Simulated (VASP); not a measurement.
# Sc11Os4 (Fm-3m) in VASP: single point with PBE

Aim: the single point of Sc11Os4 with PBE.

Everything below comes from runs of VASP 6.6.1. Logs are shortened: lines on timing, memory, paths and dates and some standing lists are left out, and cuts for length are marked.

## Step 1: The crystal as given

The structure is cubic, space group Fm-3m (No. 225). Conventional cell: a = 13.354 Å, b = 13.354 Å, c = 13.354 Å, α = 90.00°, β = 90.00°, γ = 90.00°. Sc (site symmetry 3m) is surrounded by 3 Os at 2.74 Å and 6 Sc at 2.99 to 3.12 Å. Sc (site symmetry 4mm) is surrounded by 1 Os at 2.65 Å and 4 Sc at 2.99 Å. Around Sc (site symmetry 3m) lie 4 Os at 2.71 to 2.96 Å. Os (site symmetry mmm) has 8 Sc at 2.74 to 2.96 Å as nearest neighbours. Around Os (site symmetry m-3m) lie 8 Sc at 2.71 Å. Around Os (site symmetry m-3m) lie 6 Sc at 2.65 Å.

The cell comes from a database or a generator and needn't be the stable form of this composition.

## Step 2: Single point, PBE

Contents of INCAR:

```
SYSTEM = Sc11Os4
  PREC = Accurate
  ENCUT = 520
  EDIFF = 1E-7
  ISMEAR = 0
  SIGMA = 0.1
  LREAL = Auto
  LASPH = .TRUE.
  NELM = 100
  ALGO = Fast
  ISIF = 2
  LWAVE = .FALSE.
  LCHARG = .FALSE.
  GGA = PE
  NBANDS = 174
```

Contents of KPOINTS:

```
regular mesh
0
G
  2 2 2
  0 0 0
```

Contents of POSCAR:

```
Sc11Os4
1.0
    0.0000000000      6.6768820000      6.6768820000
    6.6768820000      0.0000000000      6.6768820000
    6.6768820000      6.6768820000      0.0000000000
Sc Os
22 8
Direct
    0.8446720000      0.8446720000      0.8446720000
    0.5340170000      0.1553280000      0.1553280000
    0.1553280000      0.1553280000      0.5340170000
    0.1553280000      0.5340170000      0.1553280000
    0.8446720000      0.8446720000      0.4659830000
    0.8446720000      0.4659830000      0.8446720000
    0.4659830000      0.8446720000      0.8446720000
    0.1553280000      0.1553280000      0.1553280000
    0.1987910000      0.8012090000      0.1987910000
    0.1987910000      0.8012090000      0.8012090000
    0.8012090000      0.1987910000      0.1987910000
    0.8012090000      0.8012090000      0.1987910000
    0.1987910000      0.1987910000      0.8012090000
    0.8012090000      0.1987910000      0.8012090000
    0.3829780000      0.3829780000      0.3829780000
    0.1489350000      0.6170220000      0.6170220000
    0.6170220000      0.1489350000      0.6170220000
    0.6170220000      0.6170220000      0.1489350000
    0.3829780000      0.8510650000      0.3829780000
    0.3829780000      0.3829780000      0.8510650000
    0.8510650000      0.3829780000      0.3829780000
    0.6170220000      0.6170220000      0.6170220000
    0.5000000000      0.5000000000      0.0000000000
    0.0000000000      0.0000000000      0.5000000000
    0.5000000000      0.0000000000      0.5000000000
    0.0000000000      0.5000000000      0.5000000000
    0.5000000000      0.0000000000      0.0000000000
    0.0000000000      0.5000000000      0.0000000000
    0.5000000000      0.5000000000      0.5000000000
    0.0000000000      0.0000000000      0.0000000000
```

Potentials or basis: VASP PAW PBE potentials, release 64 (Sc_sv, Os).

Run with:

```sh
$ cat potpaw_PBE.64/Sc_sv/POTCAR potpaw_PBE.64/Os/POTCAR > POTCAR
$ mpirun -np 1 vasp_std > vasp.out
```

OUTCAR:

```text
SYSTEM = Sc11Os4
   PREC = Accurate
   ENCUT = 520
   EDIFF = 1E-7
   ISMEAR = 0
   LREAL = Auto
   LASPH = .TRUE.
   NELM = 100
   ISIF = 2
   GGA = PE

 ion  position               nearest neighbor table
   1  0.845  0.845  0.845-  24 2.74  27 2.74  28 2.74  10 2.99  12 2.99  14 2.99  16 3.12  17 3.12
                            18 3.12
   2  0.534  0.155  0.155-  23 2.74  25 2.74  27 2.74  11 2.99  14 2.99  12 2.99  15 3.12  20 3.12
                            19 3.12
   3  0.155  0.155  0.534-  25 2.74  26 2.74  24 2.74  13 2.99  14 2.99  10 2.99  15 3.12  21 3.12
                            19 3.12
   4  0.155  0.534  0.155-  23 2.74  26 2.74  28 2.74   9 2.99  12 2.99  10 2.99  15 3.12  21 3.12
                            20 3.12
   5  0.845  0.845  0.466-  25 2.74  26 2.74  24 2.74  12 2.99   9 2.99  11 2.99  22 3.12  16 3.12
                            17 3.12
   6  0.845  0.466  0.845-  23 2.74  26 2.74  28 2.74  14 2.99  11 2.99  13 2.99  22 3.12  16 3.12
                            18 3.12
   7  0.466  0.845  0.845-  23 2.74  25 2.74  27 2.74  10 2.99  13 2.99   9 2.99  22 3.12  17 3.12
                            18 3.12
   8  0.155  0.155  0.155-  24 2.74  27 2.74  28 2.74   9 2.99  11 2.99  13 2.99  19 3.12  20 3.12
                            21 3.12
   9  0.199  0.801  0.199-  30 2.65   4 2.99   7 2.99   5 2.99   8 2.99  19 3.31  15 3.31  16 3.31
[... 26 lines left out ...]
                            21 3.13  19 3.13  12 3.31  14 3.31  10 3.31
  23  0.500  0.500  0.000-   2 2.74   4 2.74   6 2.74   7 2.74  15 2.96  22 2.96  20 2.96  18 2.96
                             9 3.41  10 3.41  11 3.41  14 3.41
  24  0.000  0.000  0.500-   1 2.74   8 2.74   5 2.74   3 2.74  16 2.96  17 2.96  19 2.96  21 2.96
                             9 3.41  10 3.41  11 3.41  14 3.41
  25  0.500  0.000  0.500-   2 2.74   3 2.74   5 2.74   7 2.74  15 2.96  22 2.96  19 2.96  17 2.96
                            10 3.41  11 3.41  12 3.41  13 3.41
  26  0.000  0.500  0.500-   3 2.74   4 2.74   5 2.74   6 2.74  15 2.96  22 2.96  21 2.96  16 2.96
                             9 3.41  12 3.41  13 3.41  14 3.41
  27  0.500  0.000  0.000-   1 2.74   8 2.74   7 2.74   2 2.74  17 2.96  18 2.96  19 2.96  20 2.96
                             9 3.41  12 3.41  13 3.41  14 3.41
  28  0.000  0.500  0.000-   1 2.74   8 2.74   6 2.74   4 2.74  16 2.96  18 2.96  20 2.96  21 2.96
                            10 3.41  11 3.41  12 3.41  13 3.41
  29  0.500  0.500  0.500-  16 2.71  17 2.71  18 2.71  19 2.71  20 2.71  21 2.71  15 2.71  22 2.71

  30  0.000  0.000  0.000-   9 2.65  10 2.65  11 2.65  12 2.65  13 2.65  14 2.65

  LATTYP: Found a face centered cubic cell.
 ALAT       =    13.3537640000

  Lattice vectors:

 A1 = (   0.0000000000,   6.6768820000,   6.6768820000)
 A2 = (   6.6768820000,   0.0000000000,   6.6768820000)
 A3 = (   6.6768820000,   6.6768820000,   0.0000000000)

Analysis of symmetry for initial positions (statically):
=====================================================================
 Subroutine PRICEL returns:
 Original cell was already a primitive cell.

 Routine SETGRP: Setting up the symmetry group for a
 face centered cubic supercell.

 Subroutine GETGRP returns: Found 48 space group operations
 (whereof 48 operations were pure point group operations)
 out of a pool of 48 trial point group operations.

The static configuration has the point symmetry O_h .

Analysis of symmetry for dynamics (positions and initial velocities):
=====================================================================
 Subroutine PRICEL returns:
 Original cell was already a primitive cell.

 Routine SETGRP: Setting up the symmetry group for a
 face centered cubic supercell.

 Subroutine GETGRP returns: Found 48 space group operations
 (whereof 48 operations were pure point group operations)
 out of a pool of 48 trial point group operations.

The dynamic configuration has the point symmetry O_h .

 Subroutine INISYM returns: Found 48 space group operations
 (whereof 48 operations are pure point group operations),
 and found     1 'primitive' translations

----------------------------------------------------------------------------------------

                                     Primitive cell

  volume of cell :     595.3209

  direct lattice vectors                    reciprocal lattice vectors
     0.000000000  6.676882000  6.676882000    -0.074885253  0.074885253  0.074885253
     6.676882000  0.000000000  6.676882000     0.074885253 -0.074885253  0.074885253
     6.676882000  6.676882000  0.000000000     0.074885253  0.074885253 -0.074885253

  length of vectors
     9.442537079  9.442537079  9.442537079     0.129705063  0.129705063  0.129705063

  position of ions in fractional coordinates (direct lattice)
     0.844672000  0.844672000  0.844672000
     0.534017000  0.155328000  0.155328000
     0.155328000  0.155328000  0.534017000
     0.155328000  0.534017000  0.155328000
     0.844672000  0.844672000  0.465983000
     0.844672000  0.465983000  0.844672000
[... 22 lines left out ...]
     0.500000000  0.500000000  0.500000000
     0.000000000  0.000000000  0.000000000

  ion indices of the primitive-cell ions
   primitive index   ion index
                 1           1
                 2           2
                 3           3
                 4           4
                 5           5
                 6           6
[... 22 lines left out ...]
                29          29
                30          30

----------------------------------------------------------------------------------------

 KPOINTS: regular mesh

Automatic generation of k-mesh.
 Grid dimensions read from file:
 generate k-points for:    2    2    2

 Generating k-lattice:

  Cartesian coordinates                     Fractional coordinates (reciprocal lattice)
    -0.037442627  0.037442627  0.037442627     0.500000000  0.000000000  0.000000000
     0.037442627 -0.037442627  0.037442627     0.000000000  0.500000000  0.000000000
     0.037442627  0.037442627 -0.037442627     0.000000000  0.000000000  0.500000000

  Length of vectors
     0.064852532  0.064852532  0.064852532

  Shift w.r.t. Gamma in fractional coordinates (k-lattice)
     0.000000000  0.000000000  0.000000000

 Subroutine IBZKPT returns following result:
 ===========================================

 Found      3 irreducible k-points:

 Following reciprocal coordinates:
            Coordinates               Weight
  0.000000  0.000000  0.000000      1.000000
  0.500000  0.000000  0.000000      4.000000
  0.500000  0.500000  0.000000      3.000000
   k-points           NKPTS =      3   k-points in BZ     NKDIM =      3   number of bands    NBANDS=    174
   number of dos      NEDOS =    301   number of ions     NIONS =     30
   total plane-waves  NPLWV = 343000
   dimension x,y,z NGX =    70 NGY =   70 NGZ =   70
   dimension x,y,z NGXF=   140 NGYF=  140 NGZF=  140
   ions per type =              22   8
   NGX,Y,Z   is equivalent  to a cutoff of  12.32, 12.32, 12.32 a.u.
   NGXF,Y,Z  is equivalent  to a cutoff of  24.65, 24.65, 24.65 a.u.
 SYSTEM =  Sc11Os4
   PREC   = accura    normal or accurate (medium, high low for compatibility)
   ISTART =      0    job   : 0-new  1-cont  2-samecut
   ICHARG =      2    charge: 1-file 2-atom 10-const
   ISPIN  =      1    spin polarized calculation?
   LNONCOLLINEAR =      F non collinear calculations
   LSORBIT =      F    spin-orbit coupling
   LASPH  =      T    aspherical Exc in radial PAW
   ENCUT  =  520.0 eV  38.22 Ry    6.18 a.u.  17.56 17.56 17.56*2*pi/ulx,y,z
   NELM   =    100;   NELMIN=  2; NELMDL= -5     # of ELM steps
   EDIFF  = 0.1E-06   stopping-criterion for ELM
   LREAL  =      T    real-space projection
   EDIFFG = 0.1E-05   stopping-criterion for IOM
   NSW    =      0    number of steps for IOM
   IBRION =     -1    ionic relax: 0-MD 1-quasi-New 2-CG
   NFREE  =      0    steps in history (QN), initial steepest desc. (CG)
   ISIF   =      2    stress and relaxation
   ISYM   =      2    0-nonsym 1-usesym 2-fastsym
   POTIM  = 0.5000    time-step for ionic-motion
   TEBEG  =    0.0;   TEEND  =   0.0 temperature during run
   PSTRESS=    0.0 pullay stress
   NELECT =     306.0000    total number of electrons
   NUPDOWN=      -1.0000    fix difference up-down
   EMIN   =  10.00;   EMAX   =-10.00  energy-range for DOS
   EFERMI =   0.00;   METHOD = LEGACY
   ISMEAR =     0;   SIGMA  =   0.10  broadening in eV -4-tet -1-fermi 0-gaus
   EFERMI_NEDOS =   21; number of points for ismear=-14 and -15
   IALGO  =     68    algorithm
   IMIX   =      4    mixing-type and parameters
     AMIX     =   0.40;   BMIX     =  1.00
     AMIX_MAG =   1.60;   BMIX_MAG =  1.00
  volume/ion in A,a.u.               =      19.84       133.91
  Fermi-wavevector in a.u.,A,eV,Ry     =   1.311389  2.478166 23.398506  1.719742
  Thomas-Fermi vector in A             =   2.441854
   LORBIT       =      0    0 simple, 1 ext, 2 COOP (PROOUT), +10 PAW based schemes
   GGA     = PE    functional components
   LHFCALC =     F    Hartree Fock is set to
   AEXX    =    0.0000 exact exchange contribution
   IVDW    =     0    specifies the selected vdW correction
   LEPSILON=     F    determine dielectric tensor
   LRPA    =     F    only Hartree local field effects (RPA)
 non-spin polarized calculation
 RMM-DIIS sequential band-by-band and
 Gauss-broadening in eV      SIGMA  =   0.10
  energy-cutoff  :      520.00
  volume of cell :      595.32
 maximum number of plane-waves:     16145
   NGX = 35   NGY = 35   NGZ = 35

 number of electron     306.0000004 magnetization

 Free energy of the ion-electron system (eV)
  ---------------------------------------------------
  ext. energy  EPLUGINS =         0.00000000
  ---------------------------------------------------
  free energy    TOTEN  =      -238.58087799 eV

  energy without entropy =     -238.52319569  energy(sigma->0) =     -238.55203684

 E-fermi :   4.9714     XC(G=0): -11.0620

 val. band max:        4.8462828914   @ k =   0.5000   0.0000   0.0000
 cond. band min:       5.0574401738   @ k =   0.5000   0.0000   0.0000
 fundamental gap:      0.2111572823
 Fermi energy:         4.9713719767

 k-point     1 :       0.0000    0.0000    0.0000
  band No.  band energies     occupation
      1     -44.4070      2.00000
      2     -44.3984      2.00000
      3     -44.3984      2.00000
      4     -44.3984      2.00000
      5     -44.3958      2.00000
      6     -44.3958      2.00000
[... 157 lines left out ...]
    164       5.8754      0.00000
    165       5.8760      0.00000

 k-point     2 :       0.5000    0.0000    0.0000
  band No.  band energies     occupation
      1     -44.4062      2.00000
      2     -44.3991      2.00000
      3     -44.3982      2.00000
      4     -44.3982      2.00000
      5     -44.3961      2.00000
      6     -44.3961      2.00000
[... 157 lines left out ...]
    164       5.8222      0.00000
    165       5.8228      0.00000

 k-point     3 :       0.5000    0.5000    0.0000
  band No.  band energies     occupation
      1     -44.4060      2.00000
      2     -44.3986      2.00000
      3     -44.3985      2.00000
      4     -44.3985      2.00000
      5     -44.3965      2.00000
      6     -44.3958      2.00000
[... 157 lines left out ...]
    164       5.6830      0.00000
    165       5.7947      0.00000
 [bands above 165 left out]

------------------------ aborting loop because EDIFF is reached ----------------------------------------

  FORCE on cell =-STRESS in cart. coord.  units (eV):
  Direction    XX          YY          ZZ          XY          YZ          ZX
  --------------------------------------------------------------------------------------
  -------------------------------------------------------------------------------------
  Total        2.7920261      2.7920261      2.7920261      0.0000000      0.0000000      0.0000000
  in kB        7.5141345      7.5141345      7.5141345      0.0000000      0.0000000      0.0000000
  external PRESSURE =       7.5141345 kB  Pullay stress =       0.0000000 kB

 VOLUME and BASIS-vectors are now :
 -----------------------------------------------------------------------------
  energy-cutoff  :      520.00
  volume of cell :      595.32
      direct lattice vectors                 reciprocal lattice vectors
     0.000000000  6.676882000  6.676882000    -0.074885253  0.074885253  0.074885253
     6.676882000  0.000000000  6.676882000     0.074885253 -0.074885253  0.074885253
     6.676882000  6.676882000  0.000000000     0.074885253  0.074885253 -0.074885253

 POSITION                                       TOTAL-FORCE (eV/Angst)
 -----------------------------------------------------------------------------------
     11.27955     11.27955     11.27955        -0.095387     -0.095387     -0.095387
      2.07421      4.60268      4.60268         0.095387     -0.095387     -0.095387
      4.60268      4.60268      2.07421        -0.095387     -0.095387      0.095387
      4.60268      2.07421      4.60268        -0.095387      0.095387     -0.095387
      8.75109      8.75109     11.27955         0.095387      0.095387     -0.095387
      8.75109     11.27955      8.75109         0.095387     -0.095387      0.095387
[... 22 lines left out ...]
      6.67688      6.67688      6.67688        -0.000000      0.000000      0.000000
      0.00000      0.00000      0.00000        -0.000000      0.000000      0.000000
 -----------------------------------------------------------------------------------
    total drift:                               -0.000000     -0.000000      0.000000

  FREE ENERGIE OF THE ION-ELECTRON SYSTEM (eV)
  ---------------------------------------------------
  free  energy   TOTEN  =      -238.5808779949 eV

  energy  without entropy=     -238.5231956937  energy(sigma->0) =     -238.55203684
```

Run time: 21 min. Hardware: 1 thread of Intel Xeon Platinum 8488C (Sapphire Rapids), shared host; peak memory 0.83 GiB.

What came out:

```
Free energy            : -238.5809 eV
Pressure               : 0.8 GPa
Largest force          : 0.165 eV/Å
Band gap on the k mesh : none (metal or under the smearing width)
```

Forces on the atoms (eV/Å):
```
Sc  -0.095 -0.095 -0.095
Sc   0.095 -0.095 -0.095
Sc  -0.095 -0.095  0.095
Sc  -0.095  0.095 -0.095
Sc   0.095  0.095 -0.095
Sc   0.095 -0.095  0.095
Sc  -0.095  0.095  0.095
Sc   0.095  0.095  0.095
Sc   0.000 -0.039  0.000
Sc   0.039  0.000  0.000
Sc  -0.039  0.000  0.000
Sc   0.000  0.000  0.039
Sc   0.000  0.000 -0.039
Sc   0.000  0.039  0.000
Sc  -0.056 -0.056 -0.056
Sc   0.056 -0.056 -0.056
Sc  -0.056  0.056 -0.056
Sc  -0.056 -0.056  0.056
Sc   0.056 -0.056  0.056
Sc   0.056  0.056 -0.056
Sc  -0.056  0.056  0.056
Sc   0.056  0.056  0.056
Os   0.000  0.000  0.000
Os   0.000  0.000  0.000
Os   0.000  0.000  0.000
Os   0.000  0.000  0.000
Os   0.000  0.000  0.000
Os   0.000  0.000  0.000
Os   0.000  0.000  0.000
Os   0.000  0.000  0.000
```

Levels at points of the mesh, in eV from the Fermi level:
| k point | band 149 | band 150 | band 151 | band 152 | band 153 | band 154 | band 155 | band 156 | band 157 | band 158 |
| --- | --- | --- | --- | --- | --- | --- | --- | --- | --- | --- |
| (0.00, 0.00, 0.00) | -0.42 | -0.26 | -0.26 | -0.26 | 0.27 | 0.27 | 0.45 | 0.45 | 0.45 | 0.48 |
| (0.50, 0.00, 0.00) | -0.20 | -0.19 | -0.17 | -0.17 | -0.13 | 0.09 | 0.09 | 0.21 | 0.21 | 0.47 |
| (0.50, 0.50, 0.00) | -0.39 | -0.37 | -0.32 | -0.16 | -0.16 | 0.12 | 0.12 | 0.12 | 0.29 | 0.37 |

Caveat: the k mesh is coarse (spacing up to 0.41 Å⁻¹), so the values aren't converged.
